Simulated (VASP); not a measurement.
# Y5Si3C (P6_3/mcm) in VASP: electric field gradients with r2SCAN

Aim: the electric field gradients of Y5Si3C with r2SCAN.

Program: VASP 6.6.1. These are calculated values, not measurements. Logs are shortened: lines on timing, memory, paths and dates and some standing lists are left out, and cuts for length are marked.

## (1) The cell of the first run

Symmetry: P6_3/mcm, No. 193, hexagonal system. The conventional cell has a = 8.450 Å, b = 8.450 Å, c = 6.467 Å, α = 90.00°, β = 90.00°, γ = 120.00°. Y (site symmetry 32) has 6 Si at 3.03 Å and 8 Y at 3.23 to 3.74 Å within 4.0 Å. Within 3.3 Å of Y (site symmetry m2m) lie 2 C at 2.49 Å and 3 Si at 3.00 to 3.11 Å and 2 Y at 3.27 Å. Si (site symmetry m2m) has 9 Y at 3.00 to 3.59 Å and 2 Si at 3.58 Å and 2 C at 3.82 Å within 3.9 Å. Within 3.3 Å of C (site symmetry -3m) lie 6 Y at 2.49 Å and 2 C at 3.23 Å.

## (2) Electric field gradients, r2SCAN

Contents of POSCAR:

```
Y5Si3C
1.0
    8.4504498383      0.0000000000      0.0000000000
   -4.2252249192      7.3183042334      0.0000000000
    0.0000000000      0.0000000000      6.4666660000
Y Si C
10 6 2
Direct
    0.3333333333      0.6666666667      0.5000000000
    0.6666666667      0.3333333333      0.5000000000
    0.6666666667      0.3333333333      0.0000000000
    0.3333333333      0.6666666667      0.0000000000
    0.7764820000      0.0000000000      0.2500000000
    0.0000000000      0.7764820000      0.2500000000
    0.2235180000      0.2235180000      0.2500000000
    0.2235180000      0.0000000000      0.7500000000
    0.0000000000      0.2235180000      0.7500000000
    0.7764820000      0.7764820000      0.7500000000
    0.4089810000      0.0000000000      0.2500000000
    0.0000000000      0.4089810000      0.2500000000
    0.5910190000      0.5910190000      0.2500000000
    0.5910190000      0.0000000000      0.7500000000
    0.0000000000      0.5910190000      0.7500000000
    0.4089810000      0.4089810000      0.7500000000
    0.0000000000      0.0000000000      0.5000000000
    0.0000000000      0.0000000000      0.0000000000
```

Contents of INCAR.step1:

```
ALGO     = Normal         # electronic algorithm
EDIFF    = 1E-4           # SCF threshold, eV
ENCUT    = 520            # plane-wave cutoff, eV
GGA      = PE             # functional
ISMEAR   = -1             # smearing method
LASPH    = T              # aspherical terms in the spheres
LCHARG   = F              # write CHGCAR
LREAL    = Auto         
LWAVE    = T              # write WAVECAR
NBANDS   = 86             # bands
NELM     = 100            # most SCF steps
PREC     = Accurate       # precision mode
SIGMA    = 0.05           # smearing width, eV
```

Contents of INCAR.step2:

```
ALGO     = Normal         # electronic algorithm
EDIFF    = 1E-8           # SCF threshold, eV
ENCUT    = 520            # plane-wave cutoff, eV
ISIF     = 2              # what is computed and relaxed
ISMEAR   = -1             # smearing method
ISTART   = 1            
LASPH    = T              # aspherical terms in the spheres
LCHARG   = F              # write CHGCAR
LEFG     = T            
LMIXTAU  = T            
LREAL    = Auto         
LWAVE    = F              # write WAVECAR
METAGGA  = R2SCAN         # meta-GGA
NBANDS   = 86             # bands
NELM     = 100            # most SCF steps
PREC     = Accurate       # precision mode
SIGMA    = 0.05           # smearing width, eV
```

Contents of KPOINTS:

```
k-points
0
Gamma
  5 5 5
```

Potentials or basis: VASP PAW PBE potentials, release 64 (Y_sv, Si, C).

The run is started by

```console
$ cat potpaw_PBE.64/Y_sv/POTCAR potpaw_PBE.64/Si/POTCAR potpaw_PBE.64/C/POTCAR > POTCAR
$ cp INCAR.step1 INCAR
$ mpirun -np 1 vasp_std > vasp.out
$ cp INCAR.step2 INCAR
$ mpirun -np 1 vasp_std > vasp.out
```

OUTCAR:

```text
EDIFF = 1E-8
   ENCUT = 520
   ISIF = 2
   ISMEAR = -1
   ISTART = 1
   LASPH = T
   LREAL = Auto
   METAGGA = R2SCAN
   NELM = 100
   PREC = Accurate

 ion  position               nearest neighbor table
   1  0.333  0.667  0.500-  15 3.03  11 3.03  12 3.03  14 3.03  13 3.03  16 3.03   4 3.23   4 3.23
                             6 3.74   8 3.74   5 3.74   9 3.74  10 3.74   7 3.74
   2  0.667  0.333  0.500-  12 3.03  14 3.03  15 3.03  11 3.03  16 3.03  13 3.03   3 3.23   3 3.23
                             9 3.74   5 3.74   8 3.74   6 3.74   7 3.74  10 3.74
   3  0.667  0.333  0.000-  12 3.03  14 3.03  15 3.03  11 3.03  16 3.03  13 3.03   2 3.23   2 3.23
                             9 3.74   5 3.74   8 3.74   6 3.74   7 3.74  10 3.74
   4  0.333  0.667  0.000-  15 3.03  11 3.03  12 3.03  14 3.03  13 3.03  16 3.03   1 3.23   1 3.23
                             6 3.74   8 3.74   5 3.74   9 3.74  10 3.74   7 3.74
   5  0.776  0.000  0.250-  17 2.49  18 2.49  12 3.00  13 3.00  11 3.11   7 3.27   6 3.27  14 3.59
                            14 3.59   9 3.74   9 3.74  10 3.74  10 3.74   3 3.74   2 3.74   4 3.74
   6  0.000  0.776  0.250-  17 2.49  18 2.49  11 3.00  13 3.00  12 3.11   7 3.27   5 3.27  15 3.59
                            15 3.59   8 3.74   8 3.74  10 3.74  10 3.74   4 3.74   1 3.74   2 3.74
   7  0.224  0.224  0.250-  17 2.49  18 2.49  12 3.00  11 3.00  13 3.11   5 3.27   6 3.27  16 3.59
                            16 3.59   9 3.74   9 3.74   8 3.74   8 3.74   3 3.74   2 3.74   4 3.74
   8  0.224  0.000  0.750-  17 2.49  18 2.49  15 3.00  16 3.00  14 3.11  10 3.27   9 3.27  11 3.59
                            11 3.59   6 3.74   6 3.74   7 3.74   7 3.74   4 3.74   1 3.74   2 3.74
   9  0.000  0.224  0.750-  17 2.49  18 2.49  14 3.00  16 3.00  15 3.11  10 3.27   8 3.27  12 3.59
                            12 3.59   5 3.74   5 3.74   7 3.74   7 3.74   3 3.74   2 3.74   4 3.74
  10  0.776  0.776  0.750-  17 2.49  18 2.49  15 3.00  14 3.00  16 3.11   8 3.27   9 3.27  13 3.59
                            13 3.59   6 3.74   6 3.74   5 3.74   5 3.74   4 3.74   1 3.74   2 3.74
  11  0.409  0.000  0.250-   6 3.00   7 3.00   1 3.03   4 3.03   3 3.03   2 3.03   5 3.11   8 3.59
                             8 3.59
  12  0.000  0.409  0.250-   5 3.00   7 3.00   2 3.03   3 3.03   1 3.03   4 3.03   6 3.11   9 3.59
                             9 3.59
  13  0.591  0.591  0.250-   6 3.00   5 3.00   1 3.03   4 3.03   3 3.03   2 3.03   7 3.11  10 3.59
                            10 3.59
  14  0.591  0.000  0.750-   9 3.00  10 3.00   2 3.03   3 3.03   1 3.03   4 3.03   8 3.11   5 3.59
                             5 3.59
  15  0.000  0.591  0.750-   8 3.00  10 3.00   1 3.03   4 3.03   3 3.03   2 3.03   9 3.11   6 3.59
                             6 3.59
  16  0.409  0.409  0.750-   9 3.00   8 3.00   2 3.03   3 3.03   1 3.03   4 3.03  10 3.11   7 3.59
                             7 3.59
  17  0.000  0.000  0.500-   7 2.49  10 2.49   8 2.49   5 2.49   9 2.49   6 2.49
  18  0.000  0.000  0.000-   7 2.49  10 2.49   8 2.49   5 2.49   9 2.49   6 2.49

  LATTYP: Found a hexagonal cell.
 ALAT       =     8.4504498383
 C/A-ratio  =     0.7652451791

  Lattice vectors:

 A1 = (   8.4504498383,   0.0000000000,   0.0000000000)
 A2 = (  -4.2252249192,   7.3183042334,   0.0000000000)
 A3 = (   0.0000000000,   0.0000000000,   6.4666660000)

Analysis of symmetry for initial positions (statically):
=====================================================================
 Subroutine PRICEL returns:
 Original cell was already a primitive cell.

 Routine SETGRP: Setting up the symmetry group for a
 hexagonal supercell.

 Subroutine GETGRP returns: Found 24 space group operations
 (whereof 12 operations were pure point group operations)
 out of a pool of 24 trial point group operations.

The static configuration has the point symmetry D_3d.
 The point group associated with its full space group is D_6h.

Analysis of symmetry for dynamics (positions and initial velocities):
=====================================================================
 Subroutine PRICEL returns:
 Original cell was already a primitive cell.

 Routine SETGRP: Setting up the symmetry group for a
 hexagonal supercell.

 Subroutine GETGRP returns: Found 24 space group operations
 (whereof 12 operations were pure point group operations)
 out of a pool of 24 trial point group operations.

The dynamic configuration has the point symmetry D_3d.
 The point group associated with its full space group is D_6h.

 Subroutine INISYM returns: Found 24 space group operations
 (whereof 12 operations are pure point group operations),
 and found     1 'primitive' translations
[... 134 lines left out ...]
   IALGO  =     38    algorithm
   IMIX   =      4    mixing-type and parameters
     AMIX     =   0.40;   BMIX     =  1.00
     AMIX_MAG =   1.60;   BMIX_MAG =  1.00
  volume/ion in A,a.u.               =      22.22       149.93
  Fermi-wavevector in a.u.,A,eV,Ry     =   1.159260  2.190683 18.284636  1.343883
  Thomas-Fermi vector in A             =   2.295854
   LORBIT       =      0    0 simple, 1 ext, 2 COOP (PROOUT), +10 PAW based schemes
   METAGGA = R2SCAN    functional components
   LHFCALC =     F    Hartree Fock is set to
   AEXX    =    0.0000 exact exchange contribution
   IVDW    =     0    specifies the selected vdW correction
   LEPSILON=     F    determine dielectric tensor
   LRPA    =     F    only Hartree local field effects (RPA)
 non-spin polarized calculation
  energy-cutoff  :      520.00
  volume of cell :      399.92
 maximum number of plane-waves:     10801
 NGX is ok and might be reduce to    64
   NGX = 31   NGY = 31   NGZ = 25

 number of electron     141.9999999 magnetization

 Free energy of the ion-electron system (eV)
  ---------------------------------------------------
  ext. energy  EPLUGINS =         0.00000000
  ---------------------------------------------------
  free energy    TOTEN  =      -288.67208220 eV

  energy without entropy =     -288.56775853  energy(sigma->0) =     -288.61992036

 E-fermi :   4.5013     XC(G=0): -10.7420

 val. band max:        4.4789948421   @ k =   0.2000   0.2000   0.4000
 cond. band min:       4.5048158146   @ k =   0.4000   0.2000   0.4000
 fundamental gap:      0.0258209725
 Fermi energy:         4.5013218532

 k-point     1 :       0.0000    0.0000    0.0000
  band No.  band energies     occupation
      1     -39.4755      2.00000
      2     -39.4743      2.00000
      3     -39.3970      2.00000
      4     -39.3964      2.00000
      5     -38.8906      2.00000
      6     -38.8618      2.00000
[... 1279 lines left out ...]
     82       6.6810      0.00000
     83       6.8788      0.00000
 [bands above 83 left out]

------------------------ aborting loop because EDIFF is reached ----------------------------------------

  FORCE on cell =-STRESS in cart. coord.  units (eV):
  Direction    XX          YY          ZZ          XY          YZ          ZX
  --------------------------------------------------------------------------------------
  -------------------------------------------------------------------------------------
  Total       -0.3049048     -0.3049048     -0.8227675      0.0000000      0.0000000     -0.0000000
  in kB       -1.2215301     -1.2215301     -3.2962263      0.0000000      0.0000000     -0.0000000
  external PRESSURE =      -1.9130955 kB  Pullay stress =       0.0000000 kB

 VOLUME and BASIS-vectors are now :
 -----------------------------------------------------------------------------
  energy-cutoff  :      520.00
  volume of cell :      399.92
      direct lattice vectors                 reciprocal lattice vectors
     8.450449838  0.000000000  0.000000000     0.118336896  0.068321839  0.000000000
    -4.225224919  7.318304233  0.000000000     0.000000000  0.136643677  0.000000000
     0.000000000  0.000000000  6.466666000     0.000000000  0.000000000  0.154639191

 POSITION                                       TOTAL-FORCE (eV/Angst)
 -----------------------------------------------------------------------------------
     -0.00000      4.87887      3.23333        -0.000000      0.000000      0.000000
      4.22522      2.43943      3.23333        -0.000000      0.000000      0.000000
      4.22522      2.43943      0.00000         0.000000      0.000000      0.000000
     -0.00000      4.87887      0.00000        -0.000000      0.000000      0.000000
      6.56162      0.00000      1.61667         0.175420      0.000000      0.000000
     -3.28081      5.68253      1.61667        -0.087710      0.151918      0.000000
[... 10 lines left out ...]
      0.00000      0.00000      3.23333         0.000000      0.000000      0.000000
      0.00000      0.00000      0.00000        -0.000000      0.000000      0.000000
 -----------------------------------------------------------------------------------
    total drift:                                0.000000      0.000000      0.000000

  FREE ENERGIE OF THE ION-ELECTRON SYSTEM (eV)
  ---------------------------------------------------
  free  energy   TOTEN  =      -288.6720821974 eV

  energy  without entropy=     -288.5677585297  energy(sigma->0) =     -288.61992036

 Electric field gradients (V/A^2)
---------------------------------------------------------------------
 ion       V_xx      V_yy      V_zz      V_xy      V_xz      V_yz
---------------------------------------------------------------------
   1       2.457     2.457    -4.915    -0.000    -0.000    -0.000
   2       2.457     2.457    -4.915    -0.000    -0.000    -0.000
   3       2.457     2.457    -4.915    -0.000     0.000     0.000
   4       2.457     2.457    -4.915    -0.000     0.000     0.000
   5     -62.081    31.350    30.731     0.000    -0.000     0.000
   6       7.992   -38.723    30.731    40.457     0.000     0.000
[... 10 lines left out ...]
  17       5.622     5.621   -11.243    -0.000    -0.000    -0.000
  18       5.622     5.621   -11.243    -0.000     0.000     0.000
---------------------------------------------------------------------

 Electric field gradients after diagonalization (V/A^2)
 (convention: |V_zz| > |V_xx| > |V_yy|)
----------------------------------------------------------------------
 ion       V_xx      V_yy      V_zz     asymmetry (V_yy - V_xx)/ V_zz
----------------------------------------------------------------------
   1       2.458     2.457    -4.915       0.000
   2       2.458     2.457    -4.915       0.000
   3       2.458     2.457    -4.915       0.000
   4       2.458     2.457    -4.915       0.000
   5      31.350    30.731   -62.081       0.010
   6      31.350    30.731   -62.081       0.010
[... 10 lines left out ...]
  17       5.622     5.621   -11.243       0.000
  18       5.622     5.621   -11.243       0.000
----------------------------------------------------------------------

           NMR quadrupolar parameters

 Cq : quadrupolar parameter    Cq=e*Q*V_zz/h
 eta: asymmetry parameters     (V_yy - V_xx)/ V_zz
 Q  : nuclear electric quadrupole moment in mb (millibarn)
----------------------------------------------------------------------
 ion       Cq(MHz)       eta       Q (mb)
----------------------------------------------------------------------
   1      -0.012       0.000       1.000
   2      -0.012       0.000       1.000
   3      -0.012       0.000       1.000
   4      -0.012       0.000       1.000
   5      -0.150       0.010       1.000
   6      -0.150       0.010       1.000
[... 10 lines left out ...]
  17      -0.027       0.000       1.000
  18      -0.027       0.000       1.000
----------------------------------------------------------------------
```

Wall time 43 min (1 thread of Intel Xeon 6975P-C (Granite Rapids), shared host); peak memory 0.73 GiB.

What came out:

```yaml
Free_energy: -288.6721 eV
Pressure: -0.2 GPa
Largest_force: 0.175 eV/Å
Band_gap_on_the_k_mesh: zero (bands 71 and 72 overlap by 0.27 eV)
Largest_electric_field_gradient_by_atom: Y -4.9, -62.1 (each value once); Si +39.0; C -11.2 V/Å²
```

Forces on the atoms (eV/Å):
```
Y    0.000  0.000  0.000
Y    0.000  0.000  0.000
Y    0.000  0.000  0.000
Y    0.000  0.000  0.000
Y    0.175  0.000  0.000
Y   -0.088  0.152  0.000
Y   -0.088 -0.152  0.000
Y   -0.175  0.000  0.000
Y    0.088 -0.152  0.000
Y    0.088  0.152  0.000
Si   0.042  0.000  0.000
Si  -0.021  0.036  0.000
Si  -0.021 -0.036  0.000
Si  -0.042  0.000  0.000
Si   0.021 -0.036  0.000
Si   0.021  0.036  0.000
C    0.000  0.000  0.000
C    0.000  0.000  0.000
```

Levels at points of the mesh, in eV from the Fermi level:
| k point | band 69 | band 70 | band 71 | band 72 | band 73 | band 74 |
| --- | --- | --- | --- | --- | --- | --- |
| (0.00, 0.00, 0.00) | -0.33 | -0.08 | 0.01 | 0.01 | 0.14 | 0.14 |

Electric field gradients, principal values (V/Å²):
| atom | least | middle | greatest (by size) |
| --- | --- | --- | --- |
| 1 Y | 2.457 | 2.458 | -4.915 |
| 2 Y | 2.457 | 2.458 | -4.915 |
| 3 Y | 2.457 | 2.458 | -4.915 |
| 4 Y | 2.457 | 2.458 | -4.915 |
| 5 Y | 30.731 | 31.350 | -62.081 |
| 6 Y | 30.731 | 31.350 | -62.081 |
| 7 Y | 30.731 | 31.350 | -62.081 |
| 8 Y | 30.731 | 31.350 | -62.081 |
| 9 Y | 30.731 | 31.350 | -62.081 |
| 10 Y | 30.731 | 31.350 | -62.081 |
| 11 Si | -15.157 | -23.868 | 39.026 |
| 12 Si | -15.157 | -23.868 | 39.026 |
| 13 Si | -15.157 | -23.868 | 39.026 |
| 14 Si | -15.157 | -23.868 | 39.026 |
| 15 Si | -15.157 | -23.868 | 39.026 |
| 16 Si | -15.157 | -23.868 | 39.026 |
| 17 C | 5.621 | 5.622 | -11.243 |
| 18 C | 5.621 | 5.622 | -11.243 |

Caveat: without QUAD_EFG the Cq values of the log hold for a quadrupole moment of 1 mb, not for the nuclei; the PAW data sets were made with another functional, which shifts forces and pressure a little.

The gap in the log of VASP goes by the Fermi energy; the results here count the filled bands.